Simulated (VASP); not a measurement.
# SrSi in VASP: work function with PBE

Aim: the work function of SrSi with PBE.

All numbers are computed with VASP 6.6.1; they aren't measurements. Logs are shortened: lines on timing, memory, paths and dates and some standing lists are left out, and cuts for length are marked.

## (1) The cell of the first run

The cell holds a slab with vacuum, 8 atoms: a = 4.040 Å, b = 4.830 Å, c = 23.837 Å, α = 90.00°, β = 90.00°, γ = 90.00°.

## (2) Work function, PBE (the (0 1 0) slab of SrSi, cut from the database cell, not relaxed)

The input, INCAR:

```
  PREC = Accurate
  ENCUT = 520
  EDIFF = 1E-6
  ISMEAR = 0
  SIGMA = 0.05
  LREAL = F
  LASPH = T
  NELM = 80
  ALGO = Normal
  ISIF = 2
  LWAVE = F
  LCHARG = T
  LDIPOL = T
  IDIPOL = 3
  DIPOL = 0.5 0.5 0.500
  GGA = PE
  LELF = T
  LVHAR = T
  LVACPOTAV = T
```

The input, KPOINTS:

```
regular mesh
0
Gamma
  7 6 1
```

The input, POSCAR:

```
SrSi
1.0
    4.0400000000      0.0000000000      0.0000000000
    0.0000000000      4.8300000000      0.0000000000
    0.0000000000      0.0000000000     23.8374000000
Sr Si
4 4
Direct
    0.2500000000      0.0000000000      0.3146316293
    0.7500000000      0.0000000000      0.4477166134
    0.2500000000      0.5000000000      0.5522833866
    0.7500000000      0.5000000000      0.6853683707
    0.7500000000      0.5000000000      0.3498040894
    0.2500000000      0.5000000000      0.4125441533
    0.7500000000      0.0000000000      0.5874558467
    0.2500000000      0.0000000000      0.6501959106
```

Potentials or basis: VASP PAW PBE potentials, release 64 (Sr_sv, Si).

Started as:

```console
cat potpaw_PBE.64/Sr_sv/POTCAR potpaw_PBE.64/Si/POTCAR > POTCAR
mpirun -np 1 vasp_std > vasp.out
```

OUTCAR:

```text
PREC = Accurate
   ENCUT = 520
   EDIFF = 1E-6
   ISMEAR = 0
   LREAL = F
   LASPH = T
   NELM = 80
   ISIF = 2
   GGA = PE

 ion  position               nearest neighbor table
   1  0.250  0.000  0.315-   5 3.26   5 3.26   5 3.26   5 3.26   6 3.36   6 3.36   2 3.76   2 3.76

   2  0.750  0.000  0.448-   6 3.26   6 3.26   6 3.26   6 3.26   7 3.33   5 3.36   5 3.36   1 3.76
                             1 3.76   3 4.02   3 4.02   3 4.02   3 4.02
   3  0.250  0.500  0.552-   7 3.26   7 3.26   7 3.26   7 3.26   6 3.33   8 3.36   8 3.36   4 3.76
                             4 3.76   2 4.02   2 4.02   2 4.02   2 4.02
   4  0.750  0.500  0.685-   8 3.26   8 3.26   8 3.26   8 3.26   7 3.36   7 3.36   3 3.76   3 3.76

   5  0.750  0.500  0.350-   6 2.51   6 2.51   1 3.26   1 3.26   1 3.26   1 3.26   2 3.36   2 3.36

   6  0.250  0.500  0.413-   5 2.51   5 2.51   2 3.26   2 3.26   2 3.26   2 3.26   3 3.33   1 3.36
                             1 3.36
   7  0.750  0.000  0.587-   8 2.51   8 2.51   3 3.26   3 3.26   3 3.26   3 3.26   2 3.33   4 3.36
                             4 3.36
   8  0.250  0.000  0.650-   7 2.51   7 2.51   4 3.26   4 3.26   4 3.26   4 3.26   3 3.36   3 3.36

  LATTYP: Found a simple orthorhombic cell.
 ALAT       =     4.0400000000
 B/A-ratio  =     1.1955445545
 C/A-ratio  =     5.9003465347

  Lattice vectors:

 A1 = (   4.0400000000,   0.0000000000,   0.0000000000)
 A2 = (   0.0000000000,   4.8300000000,   0.0000000000)
 A3 = (   0.0000000000,   0.0000000000,  23.8374000000)

Analysis of symmetry for initial positions (statically):
=====================================================================
 Subroutine PRICEL returns:
 Original cell was already a primitive cell.

 Routine SETGRP: Setting up the symmetry group for a
 simple orthorhombic supercell.

 Subroutine GETGRP returns: Found  8 space group operations
 (whereof  2 operations were pure point group operations)
 out of a pool of  8 trial point group operations.

The static configuration has the point symmetry C_1h.
 The point group associated with its full space group is D_2h.

Analysis of symmetry for dynamics (positions and initial velocities):
=====================================================================
 Subroutine PRICEL returns:
 Original cell was already a primitive cell.

 Routine SETGRP: Setting up the symmetry group for a
 simple orthorhombic supercell.

 Subroutine GETGRP returns: Found  8 space group operations
 (whereof  2 operations were pure point group operations)
 out of a pool of  8 trial point group operations.

The dynamic configuration has the point symmetry C_1h.
 The point group associated with its full space group is D_2h.

 Subroutine INISYM returns: Found  8 space group operations
 (whereof  2 operations are pure point group operations),
 and found     1 'primitive' translations

----------------------------------------------------------------------------------------

                                     Primitive cell

  volume of cell :     465.1440

  direct lattice vectors                    reciprocal lattice vectors
     4.040000000  0.000000000  0.000000000     0.247524752  0.000000000  0.000000000
     0.000000000  4.830000000  0.000000000     0.000000000  0.207039337  0.000000000
     0.000000000  0.000000000 23.837400000     0.000000000  0.000000000  0.041950884

  length of vectors
     4.040000000  4.830000000 23.837400000     0.247524752  0.207039337  0.041950884

  position of ions in fractional coordinates (direct lattice)
     0.250000000  0.000000000  0.314631629
     0.750000000  0.000000000  0.447716613
     0.250000000  0.500000000  0.552283387
     0.750000000  0.500000000  0.685368371
     0.750000000  0.500000000  0.349804089
     0.250000000  0.500000000  0.412544153
     0.750000000  0.000000000  0.587455847
     0.250000000  0.000000000  0.650195911

  ion indices of the primitive-cell ions
   primitive index   ion index
                 1           1
                 2           2
                 3           3
                 4           4
                 5           5
                 6           6
                 7           7
                 8           8

----------------------------------------------------------------------------------------

 KPOINTS: regular mesh

Automatic generation of k-mesh.
 Grid dimensions read from file:
 generate k-points for:    7    6    1

 Generating k-lattice:

  Cartesian coordinates                     Fractional coordinates (reciprocal lattice)
     0.035360679  0.000000000  0.000000000     0.142857143  0.000000000  0.000000000
     0.000000000  0.034506556  0.000000000     0.000000000  0.166666667  0.000000000
     0.000000000  0.000000000  0.041950884     0.000000000  0.000000000  1.000000000

  Length of vectors
     0.035360679  0.034506556  0.041950884

  Shift w.r.t. Gamma in fractional coordinates (k-lattice)
     0.000000000  0.000000000  0.000000000

 Subroutine IBZKPT returns following result:
 ===========================================

 Found     16 irreducible k-points:

 Following reciprocal coordinates:
            Coordinates               Weight
  0.000000  0.000000  0.000000      1.000000
  0.142857  0.000000  0.000000      2.000000
  0.285714  0.000000  0.000000      2.000000
  0.428571  0.000000  0.000000      2.000000
  0.000000  0.166667  0.000000      2.000000
  0.142857  0.166667  0.000000      4.000000
[... 8 lines left out ...]
  0.285714  0.500000  0.000000      2.000000
  0.428571  0.500000  0.000000      2.000000
   k-points           NKPTS =     16   k-points in BZ     NKDIM =     16   number of bands    NBANDS=     33
   number of dos      NEDOS =    301   number of ions     NIONS =      8
   total plane-waves  NPLWV = 194400
   dimension x,y,z NGX =    30 NGY =   36 NGZ =  180
   dimension x,y,z NGXF=    60 NGYF=   72 NGZF=  360
   ions per type =               4   4
   NGX,Y,Z   is equivalent  to a cutoff of  12.34, 12.39, 12.55 a.u.
   NGXF,Y,Z  is equivalent  to a cutoff of  24.69, 24.78, 25.11 a.u.
 SYSTEM =  unknown system
   PREC   = accura    normal or accurate (medium, high low for compatibility)
   ISTART =      0    job   : 0-new  1-cont  2-samecut
   ICHARG =      2    charge: 1-file 2-atom 10-const
   ISPIN  =      1    spin polarized calculation?
   LNONCOLLINEAR =      F non collinear calculations
   LSORBIT =      F    spin-orbit coupling
   LASPH  =      T    aspherical Exc in radial PAW
   ENCUT  =  520.0 eV  38.22 Ry    6.18 a.u.   7.51  8.98 44.32*2*pi/ulx,y,z
   NELM   =     80;   NELMIN=  2; NELMDL= -5     # of ELM steps
   EDIFF  = 0.1E-05   stopping-criterion for ELM
   LREAL  =      F    real-space projection
   EDIFFG = 0.1E-04   stopping-criterion for IOM
   NSW    =      0    number of steps for IOM
   IBRION =     -1    ionic relax: 0-MD 1-quasi-New 2-CG
   NFREE  =      0    steps in history (QN), initial steepest desc. (CG)
   ISIF   =      2    stress and relaxation
   ISYM   =      2    0-nonsym 1-usesym 2-fastsym
   POTIM  = 0.5000    time-step for ionic-motion
   TEBEG  =    0.0;   TEEND  =   0.0 temperature during run
   PSTRESS=    0.0 pullay stress
   NELECT =      56.0000    total number of electrons
   NUPDOWN=      -1.0000    fix difference up-down
   EMIN   =  10.00;   EMAX   =-10.00  energy-range for DOS
[... 5 lines left out ...]
     AMIX     =   0.40;   BMIX     =  1.00
     AMIX_MAG =   1.60;   BMIX_MAG =  1.00
  volume/ion in A,a.u.               =      58.14       392.37
  Fermi-wavevector in a.u.,A,eV,Ry     =   0.808367  1.527591  8.890817  0.653457
  Thomas-Fermi vector in A             =   1.917159
   LORBIT       =      0    0 simple, 1 ext, 2 COOP (PROOUT), +10 PAW based schemes
   GGA     = PE    functional components
   LHFCALC =     F    Hartree Fock is set to
   AEXX    =    0.0000 exact exchange contribution
   IVDW    =     0    specifies the selected vdW correction
   LEPSILON=     F    determine dielectric tensor
   LRPA    =     F    only Hartree local field effects (RPA)
 non-spin polarized calculation
 Gauss-broadening in eV      SIGMA  =   0.05
  energy-cutoff  :      520.00
  volume of cell :      465.14
 maximum number of plane-waves:     12574
 NGX is ok and might be reduce to    30
   NGX = 15   NGY = 17   NGZ = 89

 dipolmoment           0.000000      0.000000     -0.000000 electrons x Angstroem

 number of electron      56.0000001 magnetization

 dipolmoment           0.000000      0.000000      0.000000 electrons x Angstroem

 Free energy of the ion-electron system (eV)
  ---------------------------------------------------
  ext. energy  EPLUGINS =         0.00000000
  ---------------------------------------------------
  free energy    TOTEN  =       -31.00642560 eV

  energy without entropy =      -31.00150770  energy(sigma->0) =      -31.00396665

 E-fermi :   1.1745     XC(G=0):  -5.0368

 val. band max:        1.1517818527   @ k =   0.1429   0.1667   0.0000
 cond. band min:       1.2079555605   @ k =   0.0000   0.1667   0.0000
 fundamental gap:      0.0561737077
 Fermi energy:         1.1744611908

 k-point     1 :       0.0000    0.0000    0.0000
  band No.  band energies     occupation
      1     -35.0546      2.00000
      2     -35.0546      2.00000
      3     -34.4446      2.00000
      4     -34.4214      2.00000
      5     -17.2552      2.00000
      6     -17.2531      2.00000
[... 25 lines left out ...]
     32       1.8432      0.00000
     33       2.3055      0.00000

 k-point     2 :       0.1429    0.0000    0.0000
  band No.  band energies     occupation
      1     -35.0526      2.00000
      2     -35.0526      2.00000
      3     -34.4415      2.00000
      4     -34.4205      2.00000
      5     -17.2484      2.00000
      6     -17.2481      2.00000
[... 25 lines left out ...]
     32       1.9196      0.00000
     33       1.9811      0.00000
[... 466 lines left out ...]
     32       2.2372      0.00000
     33       2.8025      0.00000

 k-point    16 :       0.4286    0.5000    0.0000
  band No.  band energies     occupation
      1     -35.0436      2.00000
      2     -35.0436      2.00000
      3     -34.4219      2.00000
      4     -34.4219      2.00000
      5     -17.2186      2.00000
      6     -17.2186      2.00000
[... 25 lines left out ...]
     32       2.5457      0.00000
     33       2.8089      0.00000

------------------------ aborting loop because EDIFF is reached ----------------------------------------

  FORCE on cell =-STRESS in cart. coord.  units (eV):
  Direction    XX          YY          ZZ          XY          YZ          ZX
  --------------------------------------------------------------------------------------
  -------------------------------------------------------------------------------------
  Total       -0.6657382     -3.0749374     -1.0936365      0.0000000      0.0000000      0.0000000
  in kB       -2.2931195    -10.5915490     -3.7670051      0.0000000      0.0000000      0.0000000
  external PRESSURE =      -5.5505579 kB  Pullay stress =       0.0000000 kB

 VOLUME and BASIS-vectors are now :
 -----------------------------------------------------------------------------
  energy-cutoff  :      520.00
  volume of cell :      465.14
      direct lattice vectors                 reciprocal lattice vectors
     4.040000000  0.000000000  0.000000000     0.247524752  0.000000000  0.000000000
     0.000000000  4.830000000  0.000000000     0.000000000  0.207039337  0.000000000
     0.000000000  0.000000000 23.837400000     0.000000000  0.000000000  0.041950884

 POSITION                                       TOTAL-FORCE (eV/Angst)
 -----------------------------------------------------------------------------------
      1.01000      0.00000      7.50000        -0.000000      0.000000      0.154603
      3.03000      0.00000     10.67240         0.000000      0.000000     -0.112117
      1.01000      2.41500     13.16500        -0.000000      0.000000      0.112117
      3.03000      2.41500     16.33740        -0.000000      0.000000     -0.154603
      3.03000      2.41500      8.33842        -0.000000      0.000000      0.190638
      1.01000      2.41500      9.83398        -0.000000      0.000000     -0.330451
      3.03000      0.00000     14.00342        -0.000000      0.000000      0.330451
      1.01000      0.00000     15.49898        -0.000000     -0.000000     -0.190638
 -----------------------------------------------------------------------------------
    total drift:                                0.000000     -0.000000      0.000000

  FREE ENERGIE OF THE ION-ELECTRON SYSTEM (eV)
  ---------------------------------------------------
  free  energy   TOTEN  =       -31.0064256039 eV

  energy  without entropy=      -31.0015077023  energy(sigma->0) =      -31.00396665

 vacuum level on the upper side and lower side of the slab         2.932         2.932
```

Wall time 4.3 min (1 thread of Intel Xeon 6975P-C (Granite Rapids), shared host); peak memory 0.56 GiB.

Results:

- Free energy: -31.0064 eV
- Largest force: 0.330 eV/Å
- Band gap on the k mesh: none (metal or under the smearing width)
- Work function of the upper face: 1.76 eV
- Work function of the lower face: 1.76 eV

Forces on the atoms (eV/Å):
```
Sr   0.000  0.000  0.155
Sr   0.000  0.000 -0.112
Sr   0.000  0.000  0.112
Sr   0.000  0.000 -0.155
Si   0.000  0.000  0.191
Si   0.000  0.000 -0.330
Si   0.000  0.000  0.330
Si   0.000  0.000 -0.191
```
